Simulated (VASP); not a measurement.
# HfZn (Pm-3m) in VASP: further runs

The runs below take HfZn through single point, with PBEsol.

Program: VASP 6.6.1. These are calculated values, not measurements. Logs are shortened: lines on timing, memory, paths and dates and some standing lists are left out, and cuts for length are marked.

## Step 1: The cell of the first run

The structure is cubic, space group Pm-3m (No. 221). Conventional cell: a = 3.275 Å, b = 3.275 Å, c = 3.275 Å, α = 90.00°, β = 90.00°, γ = 90.00°. Hf (site symmetry m-3m) has 8 Zn at 2.84 Å and 6 Hf at 3.28 Å within 3.7 Å. Within 3.7 Å of Zn (site symmetry m-3m) lie 8 Hf at 2.84 Å and 6 Zn at 3.28 Å.

## Step 2: Single point, PBEsol

The input, INCAR:

```
PREC = Accurate
ENCUT = 500
EDIFF = 1E-6
ISMEAR = -1
SIGMA = 0.1
LREAL = F
LASPH = T
NELM = 120
ALGO = Normal
ISIF = 2
LWAVE = F
LCHARG = F
GGA = PS
NBANDS = 18
GGA_COMPAT = F
```

The input, KPOINTS:

```
regular mesh
0
Gamma
  8 8 8
```

The input, POSCAR:

```
HfZn
1.0
    3.2751000000      0.0000000000      0.0000000000
    0.0000000000      3.2751000000      0.0000000000
    0.0000000000      0.0000000000      3.2751000000
Hf Zn
1 1
Direct
    0.5000000000      0.5000000000      0.5000000000
    0.0000000000      0.0000000000      0.0000000000
```

Potentials or basis: VASP PAW PBE potentials, release 64 (Hf_pv, Zn).

On the command line:

```bash
$ cat potpaw_PBE.64/Hf_pv/POTCAR potpaw_PBE.64/Zn/POTCAR > POTCAR
$ mpirun -np 1 vasp_std > vasp.out
```

OUTCAR:

```text
PREC = Accurate
   ENCUT = 500
   EDIFF = 1E-6
   ISMEAR = -1
   LREAL = F
   LASPH = T
   NELM = 120
   ISIF = 2
   GGA = PS

 ion  position               nearest neighbor table
   1  0.500  0.500  0.500-   2 2.84   2 2.84   2 2.84   2 2.84   2 2.84   2 2.84   2 2.84   2 2.84

   2  0.000  0.000  0.000-   1 2.84   1 2.84   1 2.84   1 2.84   1 2.84   1 2.84   1 2.84   1 2.84

  LATTYP: Found a simple cubic cell.
 ALAT       =     3.2751000000

  Lattice vectors:

 A1 = (   3.2751000000,   0.0000000000,   0.0000000000)
 A2 = (   0.0000000000,   3.2751000000,   0.0000000000)
 A3 = (   0.0000000000,   0.0000000000,   3.2751000000)

Analysis of symmetry for initial positions (statically):
=====================================================================
 Subroutine PRICEL returns:
 Original cell was already a primitive cell.

 Routine SETGRP: Setting up the symmetry group for a
 simple cubic supercell.

 Subroutine GETGRP returns: Found 48 space group operations
 (whereof 48 operations were pure point group operations)
 out of a pool of 48 trial point group operations.

The static configuration has the point symmetry O_h .

Analysis of symmetry for dynamics (positions and initial velocities):
=====================================================================
 Subroutine PRICEL returns:
 Original cell was already a primitive cell.

 Routine SETGRP: Setting up the symmetry group for a
 simple cubic supercell.

 Subroutine GETGRP returns: Found 48 space group operations
 (whereof 48 operations were pure point group operations)
 out of a pool of 48 trial point group operations.

The dynamic configuration has the point symmetry O_h .

 Subroutine INISYM returns: Found 48 space group operations
 (whereof 48 operations are pure point group operations),
 and found     1 'primitive' translations

----------------------------------------------------------------------------------------

                                     Primitive cell

  volume of cell :      35.1296

  direct lattice vectors                    reciprocal lattice vectors
     3.275100000  0.000000000  0.000000000     0.305334188  0.000000000  0.000000000
     0.000000000  3.275100000  0.000000000     0.000000000  0.305334188  0.000000000
     0.000000000  0.000000000  3.275100000     0.000000000  0.000000000  0.305334188

  length of vectors
     3.275100000  3.275100000  3.275100000     0.305334188  0.305334188  0.305334188
[... 78 lines left out ...]
   LASPH  =      T    aspherical Exc in radial PAW
   ENCUT  =  500.0 eV  36.75 Ry    6.06 a.u.   5.97  5.97  5.97*2*pi/ulx,y,z
   NELM   =    120;   NELMIN=  2; NELMDL= -5     # of ELM steps
   EDIFF  = 0.1E-05   stopping-criterion for ELM
   LREAL  =      F    real-space projection
   EDIFFG = 0.1E-04   stopping-criterion for IOM
   NSW    =      0    number of steps for IOM
   IBRION =     -1    ionic relax: 0-MD 1-quasi-New 2-CG
   NFREE  =      0    steps in history (QN), initial steepest desc. (CG)
   ISIF   =      2    stress and relaxation
   ISYM   =      2    0-nonsym 1-usesym 2-fastsym
   POTIM  = 0.5000    time-step for ionic-motion
   TEBEG  =    0.0;   TEEND  =   0.0 temperature during run
   PSTRESS=    0.0 pullay stress
   NELECT =      22.0000    total number of electrons
   NUPDOWN=      -1.0000    fix difference up-down
   EMIN   =  10.00;   EMAX   =-10.00  energy-range for DOS
   EFERMI =   0.00;   METHOD = LEGACY
   ISMEAR =    -1;   SIGMA  =   0.10  broadening in eV -4-tet -1-fermi 0-gaus
   EFERMI_NEDOS =   21; number of points for ismear=-14 and -15
   IALGO  =     38    algorithm
   IMIX   =      4    mixing-type and parameters
     AMIX     =   0.40;   BMIX     =  1.00
     AMIX_MAG =   1.60;   BMIX_MAG =  1.00
  volume/ion in A,a.u.               =      17.56       118.53
  Fermi-wavevector in a.u.,A,eV,Ry     =   1.400633  2.646813 26.691556  1.961774
  Thomas-Fermi vector in A             =   2.523575
   LORBIT       =      0    0 simple, 1 ext, 2 COOP (PROOUT), +10 PAW based schemes
   GGA     = PS    functional components
   LHFCALC =     F    Hartree Fock is set to
   AEXX    =    0.0000 exact exchange contribution
   IVDW    =     0    specifies the selected vdW correction
   LEPSILON=     F    determine dielectric tensor
   LRPA    =     F    only Hartree local field effects (RPA)
 non-spin polarized calculation
  energy-cutoff  :      500.00
  volume of cell :       35.13
 maximum number of plane-waves:       912
 NGX is ok and might be reduce to    24
   NGX = 11   NGY = 11   NGZ = 11

 number of electron      21.9999990 magnetization

 Free energy of the ion-electron system (eV)
  ---------------------------------------------------
  ext. energy  EPLUGINS =         0.00000000
  ---------------------------------------------------
  free energy    TOTEN  =       -12.53482708 eV

  energy without entropy =      -12.51424765  energy(sigma->0) =      -12.52453736

 E-fermi :   4.3350     XC(G=0): -11.8650

 val. band max:        4.2711888736   @ k =   0.5000   0.1250   0.1250
 cond. band min:       4.4123131277   @ k =   0.5000   0.2500   0.0000
 fundamental gap:      0.1411242540
 Fermi energy:         4.3349784778

 k-point     1 :       0.0000    0.0000    0.0000
  band No.  band energies     occupation
      1     -26.2115      2.00000
      2     -26.2115      2.00000
      3     -26.2115      2.00000
      4      -4.6701      2.00000
      5      -3.1996      2.00000
      6      -3.1996      2.00000
[... 481 lines left out ...]
      5      -3.0397      2.00000
      6      -2.9757      2.00000
[... 10 lines left out ...]
     17      11.8941      0.00000
     18      14.8725      0.00000

 [... further k-points ...]

------------------------ aborting loop because EDIFF is reached ----------------------------------------

  FORCE on cell =-STRESS in cart. coord.  units (eV):
  Direction    XX          YY          ZZ          XY          YZ          ZX
  --------------------------------------------------------------------------------------
  -------------------------------------------------------------------------------------
  Total       -0.4870164     -0.4870164     -0.4870164      0.0000000      0.0000000      0.0000000
  in kB      -22.2116322    -22.2116322    -22.2116322      0.0000000      0.0000000      0.0000000
  external PRESSURE =     -22.2116322 kB  Pullay stress =       0.0000000 kB

 VOLUME and BASIS-vectors are now :
 -----------------------------------------------------------------------------
  energy-cutoff  :      500.00
  volume of cell :       35.13
      direct lattice vectors                 reciprocal lattice vectors
     3.275100000  0.000000000  0.000000000     0.305334188  0.000000000  0.000000000
     0.000000000  3.275100000  0.000000000     0.000000000  0.305334188  0.000000000
     0.000000000  0.000000000  3.275100000     0.000000000  0.000000000  0.305334188

 POSITION                                       TOTAL-FORCE (eV/Angst)
 -----------------------------------------------------------------------------------
      1.63755      1.63755      1.63755         0.000000      0.000000      0.000000
      0.00000      0.00000      0.00000         0.000000      0.000000      0.000000
 -----------------------------------------------------------------------------------
    total drift:                                0.000000      0.000000     -0.000000

  FREE ENERGIE OF THE ION-ELECTRON SYSTEM (eV)
  ---------------------------------------------------
  free  energy   TOTEN  =       -12.5348270757 eV

  energy  without entropy=      -12.5142476505  energy(sigma->0) =      -12.52453736
```

OSZICAR:

```text
N       E                     dE             d eps       ncg     rms          rms(c)
DAV:   1     0.981781528298E+02    0.98178E+02   -0.11658E+04  1260   0.150E+03
DAV:   2    -0.826355376324E+01   -0.10644E+03   -0.10328E+03  1332   0.305E+02
DAV:   3    -0.131700735073E+02   -0.49065E+01   -0.48375E+01  1488   0.608E+01
DAV:   4    -0.132217774790E+02   -0.51704E-01   -0.51654E-01  1510   0.577E+00
DAV:   5    -0.132221242015E+02   -0.34672E-03   -0.34669E-03  1456   0.488E-01    0.469E+01
DAV:   6    -0.126521857412E+02    0.56994E+00   -0.15468E+00  1538   0.225E+01    0.274E+01
DAV:   7    -0.125859467516E+02    0.66239E-01   -0.88517E-01  1556   0.110E+01    0.553E+00
DAV:   8    -0.125401510106E+02    0.45796E-01   -0.17137E-01  1498   0.761E+00    0.123E+00
DAV:   9    -0.125349603796E+02    0.51906E-02   -0.40437E-02  1360   0.146E+00    0.618E-01
DAV:  10    -0.125348221693E+02    0.13821E-03   -0.14475E-03  1436   0.312E-01    0.136E-01
DAV:  11    -0.125348271621E+02   -0.49928E-05   -0.41195E-05  1642   0.611E-02    0.659E-02
DAV:  12    -0.125348270757E+02    0.86377E-07   -0.41032E-06  1352   0.173E-02
   1 F= -.12534827E+02 E0= -.12524537E+02  d E =-.205794E-01
```

stdout:

```text
POSCAR found type information on POSCAR HfZn
 POSCAR found :  2 types and       2 ions
 scaLAPACK will be used
 -----------------------------------------------------------------------------
|                                                                             |
|                                                                             |
|     You enforced a specific xc type in the INCAR file but a different       |
|     I HOPE YOU KNOW WHAT YOU ARE DOING!                                     |
|                                                                             |
 -----------------------------------------------------------------------------

 LDA part: xc-table for (Slater+PW92), standard interpolation
 POSCAR, INCAR and KPOINTS ok, starting setup
 FFT: planning ... GRIDC
 FFT: planning ... GRID_SOFT
 FFT: planning ... GRID
 WAVECAR not read
 entering main loop
```

It took 12 s on 1 thread of Intel Xeon 8481C, shared host; peak memory 0.15 GiB.

What came out:

* Free energy: -12.5348 eV
* Pressure: -2.2 GPa
* Band gap on the k mesh: zero (bands 11 and 12 overlap by 0.76 eV)

Levels at points of the mesh, in eV from the Fermi level:
```csv
k point,band 9,band 10,band 11,band 12,band 13,band 14
"(0.00, 0.00, 0.00)",-7.15,-0.84,-0.84,4.23,4.23,4.23
"(0.50, 0.00, 0.00)",-5.16,-4.62,-0.53,0.90,0.90,4.31
"(0.50, 0.50, 0.00)",-4.57,-0.82,-0.68,-0.68,2.52,2.52
"(0.50, 0.50, 0.50)",-2.91,-2.91,-2.91,0.50,5.55,5.55
```

Caveat: the PAW data sets were made with another functional, which shifts forces and pressure a little; spin-orbit coupling is left out, which moves the levels of the heavy elements.

## Step 3: Single point, PBEsol, non-collinear spin, zero start, spin-orbit coupling

The input, INCAR:

```
SYSTEM = HfZn
PREC     = Accurate       ! precision mode
ENCUT    = 500            ! plane-wave cutoff, eV
EDIFF    = 1E-6           ! SCF threshold, eV
ISMEAR   = -1             ! smearing method
SIGMA    = 0.1            ! smearing width, eV
LREAL    = .False.        ! projectors in reciprocal space
LASPH    = .True.         ! aspherical terms in the spheres
NELM     = 200            ! most SCF steps
ALGO     = Normal         ! electronic algorithm
ISIF     = 2              ! what is computed and relaxed
LWAVE    = .False.        ! write WAVECAR
LCHARG   = .False.        ! write CHGCAR
MAGMOM   = 0 0 0 0 0 0    ! initial moments
LORBIT   = 11             ! projections on sites
LSORBIT  = .True.         ! spin-orbit coupling
GGA_COMPAT= .False.      
LORBMOM  = .True.       
LMAXMIX  = 4              ! l up to which the mixer works
GGA      = PS             ! functional
NBANDS   = 34             ! bands
```

The input, KPOINTS:

```
Automatic mesh
0
Gamma
  8 8 8
  0 0 0
```

POSCAR is that of step 2.

Potentials or basis: VASP PAW PBE potentials, release 64 (Hf_pv, Zn).

On the command line:

```bash
$ cat potpaw_PBE.64/Hf_pv/POTCAR potpaw_PBE.64/Zn/POTCAR > POTCAR
$ mpirun -np 1 vasp_ncl > vasp.out
```

Run time: 57 s. Hardware: 1 thread of Intel Xeon 8481C, shared host; peak memory 0.23 GiB.

Results (log left out):

| Quantity | Value |
| --- | --- |
| Free energy | -13.2268 eV |
| Pressure | -2.3 GPa |
| Net moment | 0.00 μB per cell |
| Valence electrons inside the program's atomic spheres | Hf 8.37; Zn 10.93 |

Moments on the atoms (μB; x, y, z):
```
Hf  0.00 0.00 0.00
Zn  0.00 0.00 0.00
```

Caveat: the PAW data sets were made with another functional, which shifts forces and pressure a little.

The gap in the log of VASP goes by the Fermi energy; the results here count the filled bands.